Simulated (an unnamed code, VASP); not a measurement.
# TaS2: VASP beside the unnamed code

Aim: how closely do two programs agree when they are given the same cell, functional and k mesh?

Method: plane waves, with VASP 6.6.1 beside it; band structure at HSE06, in the unnamed code.

## (1) Starting point

The structure is trigonal, space group P-3m1 (No. 164). Conventional cell: a = 3.366 Å, b = 3.366 Å, c = 5.897 Å, α = 90.00°, β = 90.00°, γ = 120.00°. Nearest to Ta lie 6 S at 2.46 Å. Nearest to S lie 3 Ta at 2.46 Å. Farther neighbours and most contacts between anions are not listed.

## (2) the unnamed code: band structure, HSE06

The unnamed code runs on its default PAW (the set named soft_2) files.

Levels along a path test the potential and the projectors away from the mesh points.

input.yaml

```yaml
crystal:
  lattice:
    - [3.3660002125, 0.0, 0.0]
    - [-1.6830001063, 2.9150416932, 0.0]
    - [0.0, 0.0, 5.8975]
  atoms:
    - { symbol: Ta, position: [0.0, 0.0, 0.0] }
    - { symbol: S, position: [0.3333333333, 0.6666666667, 0.256226196] }
    - { symbol: S, position: [0.6666666667, 0.3333333333, 0.743773804] }
hamiltonian:
  xc: { exchange: pbe, correlation: pbe, exx: { coeff: 0.25, omega: 0.2 } }
  pseudopotentials: { kind: paw }
kpoints:
  mp_grid: { grid: [5, 5, 3] }
  band_path:
    path:
      - [0.0, 0.0, 0.0]
      - [0.44444, 0.0, 0.0]
      - [0.38889, 0.22222, 0.0]
      - [0.18519, 0.18519, 0.0]
      - [0.0, 0.0, 0.11111]
      - [0.0, 0.0, 0.5]
      - [0.44444, 0.0, 0.5]
      - [0.38889, 0.22222, 0.5]
      - [0.18519, 0.18519, 0.5]
      - [0.5, 0.0, 0.38889]
      - [0.33333, 0.33333, 0.0]
      - [0.33333, 0.33333, 0.5]
    npoints: 1
scf:
  occupations: { method: gaussian, width: 0.03 }
  n_extra_bands: 7
output:
  forces: true
  stress: true
  eigenvalues: true
```

The run is started by

```sh
$ dft run input.yaml --threads 4 --pin off --max-ram 9216MiB --backend cpu --events-out ev --progress --plain --runs-dir out
```

Numbers of over 12 decimals in the logs are rounded to 6 here.

Output:

```text
Warning: output.stress: scf.convergence.dr2_threshold = 1e-7 eV (the SCF's general default) is looser than the 3e-10 eV advised for a printed stress (1e-10 eV for each atom of the cell: 3). What an SCF threshold leaves in a stress goes as its square root, and in the free energy as the threshold itself, and one threshold admits the most on a small cell: [figures from the program's tests cut] Set scf.convergence.dr2_threshold to 3e-10 eV or tighter. The threshold is an SCF's pass mark: one that does not reach it within its budget of iterations ends unconverged, or closes short of it on a stop that the run arms, and scf.convergence.dr2_threshold's page says what that costs each kind of run
Warning: output.stress: scf.exx.energy_threshold = 1e-6 eV is looser than the 3e-8 eV advised for a stress under a hybrid functional (1e-8 eV for each atom of the cell: 3). Every SCF of the exchange loop can meet its threshold on dr2 while the loop round them stops early: no threshold on dr2 bounds what that leaves in the stress. Set scf.exx.energy_threshold to 3e-8 eV or tighter. The threshold is the loop's pass mark: a loop that does not reach it within its budget of cycles ends unconverged, and scf.exx.energy_threshold's page has the law
scf.n_extra_bands = 7 over 13 filled bands (N_el = 25.0): the run solves 20 bands
Engine: dft, aarch64-unknown-linux-gnu
Pseudopotentials: kind: paw
Pseudopotential: Ta, paw, valence charge 13, recommended cutoff 420 eV (normal), Ta.paw
Pseudopotential: S, paw, valence charge 6, recommended cutoff 420 eV (normal), S.paw
Functional definition: unnamed
  parameter a_1 = 0.25
  parameter omega_1 = 0.2/angstrom
  exchange = pbe_x + (-a_1)*pbe_x_sr(omega_1) + a_1*exact_x_sr(omega_1)
  correlation = pbe_c
Crystal: 3 atoms, lattice volume = 57.866 Å³
Basis set: ecut = 420 eV, 1135 PW (Γ), exchange–correlation on 48×48×80 points (8 copies of the dense FFT grid, shifted against one another)
Bands: 20, of which v1, the nominal top of the filled ones, is band 13 counted from 1 (12 counted from 0)
Symmetry: 12 space group operations
Space group: P-3m1 (ITA 164), of the structure as read, at distance tolerance 3.9e-5 Å
k-points: 12 of 75
Non-local potential: Ta, projectors of the file, l = 0: 3, l = 1: 2, l = 2: 2, l = 3: 1
Non-local potential: S, projectors of the file, l = 0: 2, l = 1: 2, l = 2: 2
PAW form: soft (Blöchl's): semilocal exchange-correlation on the pseudo side does not see the compensation charge
PAW frozen core: Ta, regenerated for the run's functional, and the local potential with it (the file was generated under x = pbe(κ = 0.804, μ = 0.219515), c = pbe(β = 0.066725))
PAW frozen core: S, regenerated for the run's functional, and the local potential with it (the file was generated under x = pbe(κ = 0.804, μ = 0.219515), c = pbe(β = 0.066725))
PAW one-centre angular grid: Ta, 590 points (default); XC on 64 Gauss nodes
PAW one-centre angular grid: S, 110 points (default); XC on 64 Gauss nodes
Initial density: superposition of atomic densities (neutral atoms: chi_scale 0, normalization atom), corrected by the library's trained network
Initial wavefunctions: pseudopotential atomic-orbital guess
Functional: x = pbe(κ = 0.804, μ = 0.219515), c = pbe(β = 0.066725), warm-up for x = pbe(κ = 0.804, μ = 0.219515) + 0.25 (exact − pbe) at short range (hse, ω = 0.2 Å⁻¹), c = pbe(β = 0.066725)
SCF iter   1: F=—  HF=-11739.459817 eV  |F-HF|=—  |Δ(HF+E_count)|=         —  Δρ=4.30e-3  dr2=1.87e-2  ethr=1.77e-3  ⟨swp⟩=9.7  Hψ=1121  notcnv=0
preconditioner: auto → none  [insulator: Δε(μ)=0.238 eV  Ē_g=10.645 eV  σ=0.030 eV  W_gap=0.66  n_scr=10 (ndim 8)  ℏωp=20.1 eV  f_vac=0.010  D(μ)=2.21/eV (n_scr^D=22)]
iter 2 solved again at ethr=6.36e-6 eV; its pass at ethr=7.47e-5 eV (dr2=1.59e-3 eV) is discarded
SCF iter   2: F=—  HF=-11739.455027 eV  |F-HF|=—  |Δ(HF+E_count)|=   4.79e-3  Δρ=1.62e-3  dr2=1.57e-3  ethr=6.36e-6  ⟨swp⟩=2.4  Hψ=1001  notcnv=0  defer=1
SCF iter   3: F=—  HF=-11739.454960 eV  |F-HF|=—  |Δ(HF+E_count)|=   6.75e-5  Δρ=6.00e-4  dr2=4.58e-4  ethr=6.28e-6  ⟨swp⟩=3.2  Hψ=555  notcnv=0  defer=1
SCF iter   4: F=—  HF=-11739.454934 eV  |F-HF|=—  |Δ(HF+E_count)|=   2.57e-5  Δρ=2.18e-4  dr2=1.10e-5  ethr=1.83e-6  ⟨swp⟩=3.1  Hψ=431  notcnv=0  defer=1
SCF iter   5: F=—  HF=-11739.454952 eV  |F-HF|=—  |Δ(HF+E_count)|=   1.76e-5  Δρ=3.76e-5  dr2=7.79e-7  ethr=4.39e-8  ⟨swp⟩=3.1  Hψ=491  notcnv=0  defer=1
SCF iter   6: F=—  HF=-11739.454951 eV  |F-HF|=—  |Δ(HF+E_count)|=   2.61e-7  Δρ=1.36e-5  dr2=9.84e-8  ethr=3.12e-9  ⟨swp⟩=2.8  Hψ=415  notcnv=0  defer=1
SCF iter   7: F=—  HF=-11739.454951 eV  |F-HF|=—  |Δ(HF+E_count)|=   9.53e-9  Δρ=3.24e-6  dr2=8.86e-9  ethr=3.94e-10  ⟨swp⟩=3.2  Hψ=508  notcnv=0  defer=1
SCF iter   8: F=-11739.454951 eV  HF=-11739.454951 eV  |F-HF|=6.62e-10  |Δ(HF+E_count)|=   2.59e-9  Δρ=1.14e-6  dr2=8.45e-10  ethr=3.54e-11  ⟨swp⟩=3.1  Hψ=455  notcnv=0  defer=1
SCF 1 converged in 8 iterations: F = -11739.454951 eV  dr2 = 8.45e-10
  greatest PAW one-centre occupation: 0.998 electrons in one spin orbital (limit 2), on the Ta atom at site 0 (counted from 0), in its partial waves of l = 0
Initial density: handed on by an earlier stage of this run
Initial wavefunctions: those handed on with the density
Functional: x = pbe(κ = 0.804, μ = 0.219515) + 0.25 (exact − pbe) at short range (hse, ω = 0.2 Å⁻¹), c = pbe(β = 0.066725)
Exchange kernel: α = 0.2500, screened, ω = 0.2000 Å⁻¹, Wigner–Seitz truncation, v(0) = 1117.4211 eV·Å³, q-mesh 5×5×3, nearest image of the exchange supercell L = 16.83 Å, pair-density grid 15×15×25, without the augmentation charges, whose exchange is taken in its separable form by FFT convolution over the k-point mesh (sized by the pseudopotential files, 20×20×40 at the most), smooth part of the exact exchange by density-matrix convolution
Frozen-core exchange: fock
iter 1 solved again at ethr=2.66e-4 eV; its pass at ethr=1.00e-1 eV (dr2=6.65e-2 eV) is discarded
[...]
preconditioner: auto → none  [insulator: Δε(μ)=0.329 eV  Ē_g=12.210 eV  σ=0.030 eV  W_gap=0.64  n_scr=10 (ndim 8)  ℏωp=20.1 eV  f_vac=0.009  D(μ)=2.03/eV (n_scr^D=22)]
[...]
SCF 2 stopped early in 9 iterations: F = -11741.153829 eV  dr2 = 3.04e-7
  Residual-converged pass: ⟨swp⟩=3.0  Hψ=479  notcnv=0  max |occ|·‖R‖ = 6.6e-6 eV (tolerance 6.7e-6 eV)  dr2=3.04e-7  dr2_onsite=9.20e-10  max |Δocc| = 3.5e-11
  greatest PAW one-centre occupation: 0.997 electrons in one spin orbital (limit 2), on the Ta atom at site 0 (counted from 0), in its partial waves of l = 0
hybrid outer 1: dexx = +6.588e-3 eV, tail = 8.39e-6 eV
Exchange kernel: α = 0.2500, screened, ω = 0.2000 Å⁻¹, Wigner–Seitz truncation, v(0) = 1117.4211 eV·Å³, q-mesh 5×5×3, nearest image of the exchange supercell L = 16.83 Å, pair-density grid 15×15×25, without the augmentation charges, whose exchange is taken in its separable form by FFT convolution over the k-point mesh (sized by the pseudopotential files, 20×20×40 at the most), smooth part of the exact exchange by density-matrix convolution
Frozen-core exchange: fock
SCF iter   1: F=—  HF=-11741.153735 eV  |F-HF|=—  |Δ(HF+E_count)|=         —  Δρ=6.40e-5  dr2=3.75e-6  ethr=1.68e-7  ⟨swp⟩=4.2  Hψ=602  notcnv=0
preconditioner: auto → none  [insulator: Δε(μ)=0.285 eV  Ē_g=12.154 eV  σ=0.030 eV  W_gap=0.64  n_scr=10 (ndim 8)  ℏωp=20.1 eV  f_vac=0.009  D(μ)=2.05/eV (n_scr^D=22)]
SCF iter   2: F=—  HF=-11741.153735 eV  |F-HF|=—  |Δ(HF+E_count)|=   6.66e-7  Δρ=1.78e-5  dr2=1.92e-6  ethr=8.20e-9  ⟨swp⟩=2.7  Hψ=405  notcnv=0
SCF iter   3: F=—  HF=-11741.153735 eV  |F-HF|=—  |Δ(HF+E_count)|=   3.49e-8  Δρ=2.34e-6  dr2=1.85e-6  ethr=3.39e-10  ⟨swp⟩=3.0  Hψ=436  notcnv=0
SCF iter   4: F=—  HF=-11741.153766 eV  |F-HF|=—  |Δ(HF+E_count)|=   3.11e-5  Δρ=3.00e-5  dr2=9.13e-7  ethr=1.02e-11  ⟨swp⟩=5.1  Hψ=939  notcnv=0
SCF iter   5: F=—  HF=-11741.153766 eV  |F-HF|=—  |Δ(HF+E_count)|=   2.47e-7  Δρ=4.82e-6  dr2=3.62e-8  ethr=1.02e-11  ⟨swp⟩=4.9  Hψ=688  notcnv=0
SCF iter   6: F=—  HF=-11741.153766 eV  |F-HF|=—  |Δ(HF+E_count)|=   2.67e-9  Δρ=5.01e-7  dr2=2.56e-8  ethr=1.02e-11  ⟨swp⟩=3.0  Hψ=490  notcnv=0
SCF iter   7: F=—  HF=-11741.153766 eV  |F-HF|=—  |Δ(HF+E_count)|=   1.56e-7  Δρ=4.05e-6  dr2=9.79e-9  ethr=1.00e-12  ⟨swp⟩=5.0  Hψ=736  notcnv=0
SCF iter   8: F=—  HF=-11741.153766 eV  |F-HF|=—  |Δ(HF+E_count)|=   3.22e-9  Δρ=2.39e-7  dr2=7.59e-10  ethr=1.00e-12  ⟨swp⟩=4.0  Hψ=641  notcnv=0
Mixer restart at iter 8: flushing history
SCF iter   9: F=-11741.153766 eV  HF=-11741.153766 eV  |F-HF|=1.20e-10  |Δ(HF+E_count)|=   4.09e-9  Δρ=7.27e-7  dr2=2.43e-10  ethr=1.00e-12  ⟨swp⟩=4.0  Hψ=568  notcnv=0
SCF 3 converged in 9 iterations: F = -11741.153766 eV  dr2 = 2.43e-10
  Residual-converged pass: ⟨swp⟩=3.0  Hψ=441  notcnv=0  max |occ|·‖R‖ = 2.7e-7 eV (tolerance 2.7e-7 eV)  dr2=2.43e-10  dr2_onsite=3.71e-12  max |Δocc| = 1.7e-13
hybrid outer 2: dexx = +2.182e-7 eV, tail = 4.67e-9 eV, Δε = 1.33e-3 eV (about 3.12e-5 eV left of the loop's levels), ΔF = 1.67e-3 eV/Å (tail 3.07e-4)
NSCF: frozen V_eff on 12 k-points
hybrid SCF converged: 2 outer / 18 inner (+8 warm-up), last move |dexx| = 2.18e-7 eV, tail = 4.67e-9 eV
Stability not checked: this state was not tested for a lower state beside it, because the functional holds exact exchange (a hybrid, or Hartree-Fock), whose exchange loop this test does not read (fock_operator; see scf.lower_state_search)
Free energy (F): -11741.153766 eV
Frozen-core exchange: fock
Harris-Foulkes:  -11741.153766 eV  (|F-HF|=1.20e-10)
Internal energy: -11741.152845 eV  (E = F + TS)
E sigma→0 (E₀):  -11741.153305 eV
Entropy (-TS):   -0.000921 eV (-0.307 meV/atom)
Fermi energy:    10.595364 eV
--- Per-component energies (eV) ---
  E_band       = -231.488481
  E_kinetic    = 577.986871
  E_local      = -1378.775106  (includes V_loc(G=0)·N_el)
  E_nonlocal   = 73.007889
  E_hartree    = 519.114828
  E_xc         = -330.290402
  E_vxc        = -302.940053  (∫ρ·V_xc dr)
  E_exx        = -58.948023  (= α·E_x^exact, valence–valence)
  E_paw        = -9621.888150  (= ΣΔE_a)
  E_vpaw       = -121.101822  (= ΣTr[D̂ρ^β])
  E_aug_tail   = 0.000140  (compensation charges beyond the density's cutoff)
  E_ewald      = -1517.821215
  E_core_change = -3.539677  (= ΣΔE_core)
  E_smearing   = -0.000921  (= −TS)
  E_closure    = -0.000000  (closes the sum)
  Σ components = -11741.153766   (vs F -11741.153766, Δ=1.82e-12)
--- Forces (eV/Å), atoms counted from 1 ---
  atom   1  Ta     0.00000000     0.00000000     0.00000000
  atom   2  S      0.00000000     0.00000000    -0.13556621
  atom   3  S      0.00000000    -0.00000000     0.13556621
  max |Σ_I F_I| component: 2.31e-18 eV/Å
--- Stress (GPa, compression-positive) ---
        0.927468       0.000000       0.000000
        0.000000       0.927468      -0.000000
        0.000000      -0.000000       1.517497
  P = ⅓ Tr σ = 1.1241 GPa (11.241 kbar)
--- Band table (eV; the first three rows and the last of 12) ---
  k-point 0: bands = [... 9 lower, 8.6122, 9.2756, 9.2756, 10.6358, 10.6358, 10.7788, 14.8206, 14.8206, ... 3 higher]
  k-point 1: bands = [... 9 lower, 6.7689, 9.1488, 9.1488, 10.6029, 10.6029, 11.6521, 15.1713, 15.1713, ... 3 higher]
  k-point 2: bands = [... 9 lower, 6.2888, 8.0175, 8.3978, 10.1696, 11.9289, 12.0308, 14.7872, 14.9981, ... 3 higher]
  k-point 11: bands = [... 9 lower, 5.6681, 6.0077, 6.7972, 10.8441, 12.9408, 13.2621, 14.8841, 16.3580, ... 3 higher]
```

Run time: 47 s. Hardware: 4 threads of Arm Neoverse N1, shared host; peak memory 0.86 GiB.

In the SCF lines HF is the Harris–Foulkes energy and dr2 the Hartree energy of the density residual, in eV; the loop may stop once dr2 is under the threshold and the program's other checks hold. Hψ counts applications of the Hamiltonian.

(Part 1 of 2 ends here.)

[Lines on the potential files, build, host, timing and source positions are cut from VASP's logs without a mark.]

[Logs are printed without paths, hosts, clocks, repeated set-up lines and the standing remarks that a program may print on its own settings, such as how far it seeks lower states.]

[Hosts, paths, dates, database ids (printed as entryN), source tags and the programs' standing remarks are cut or masked in the printed files.]
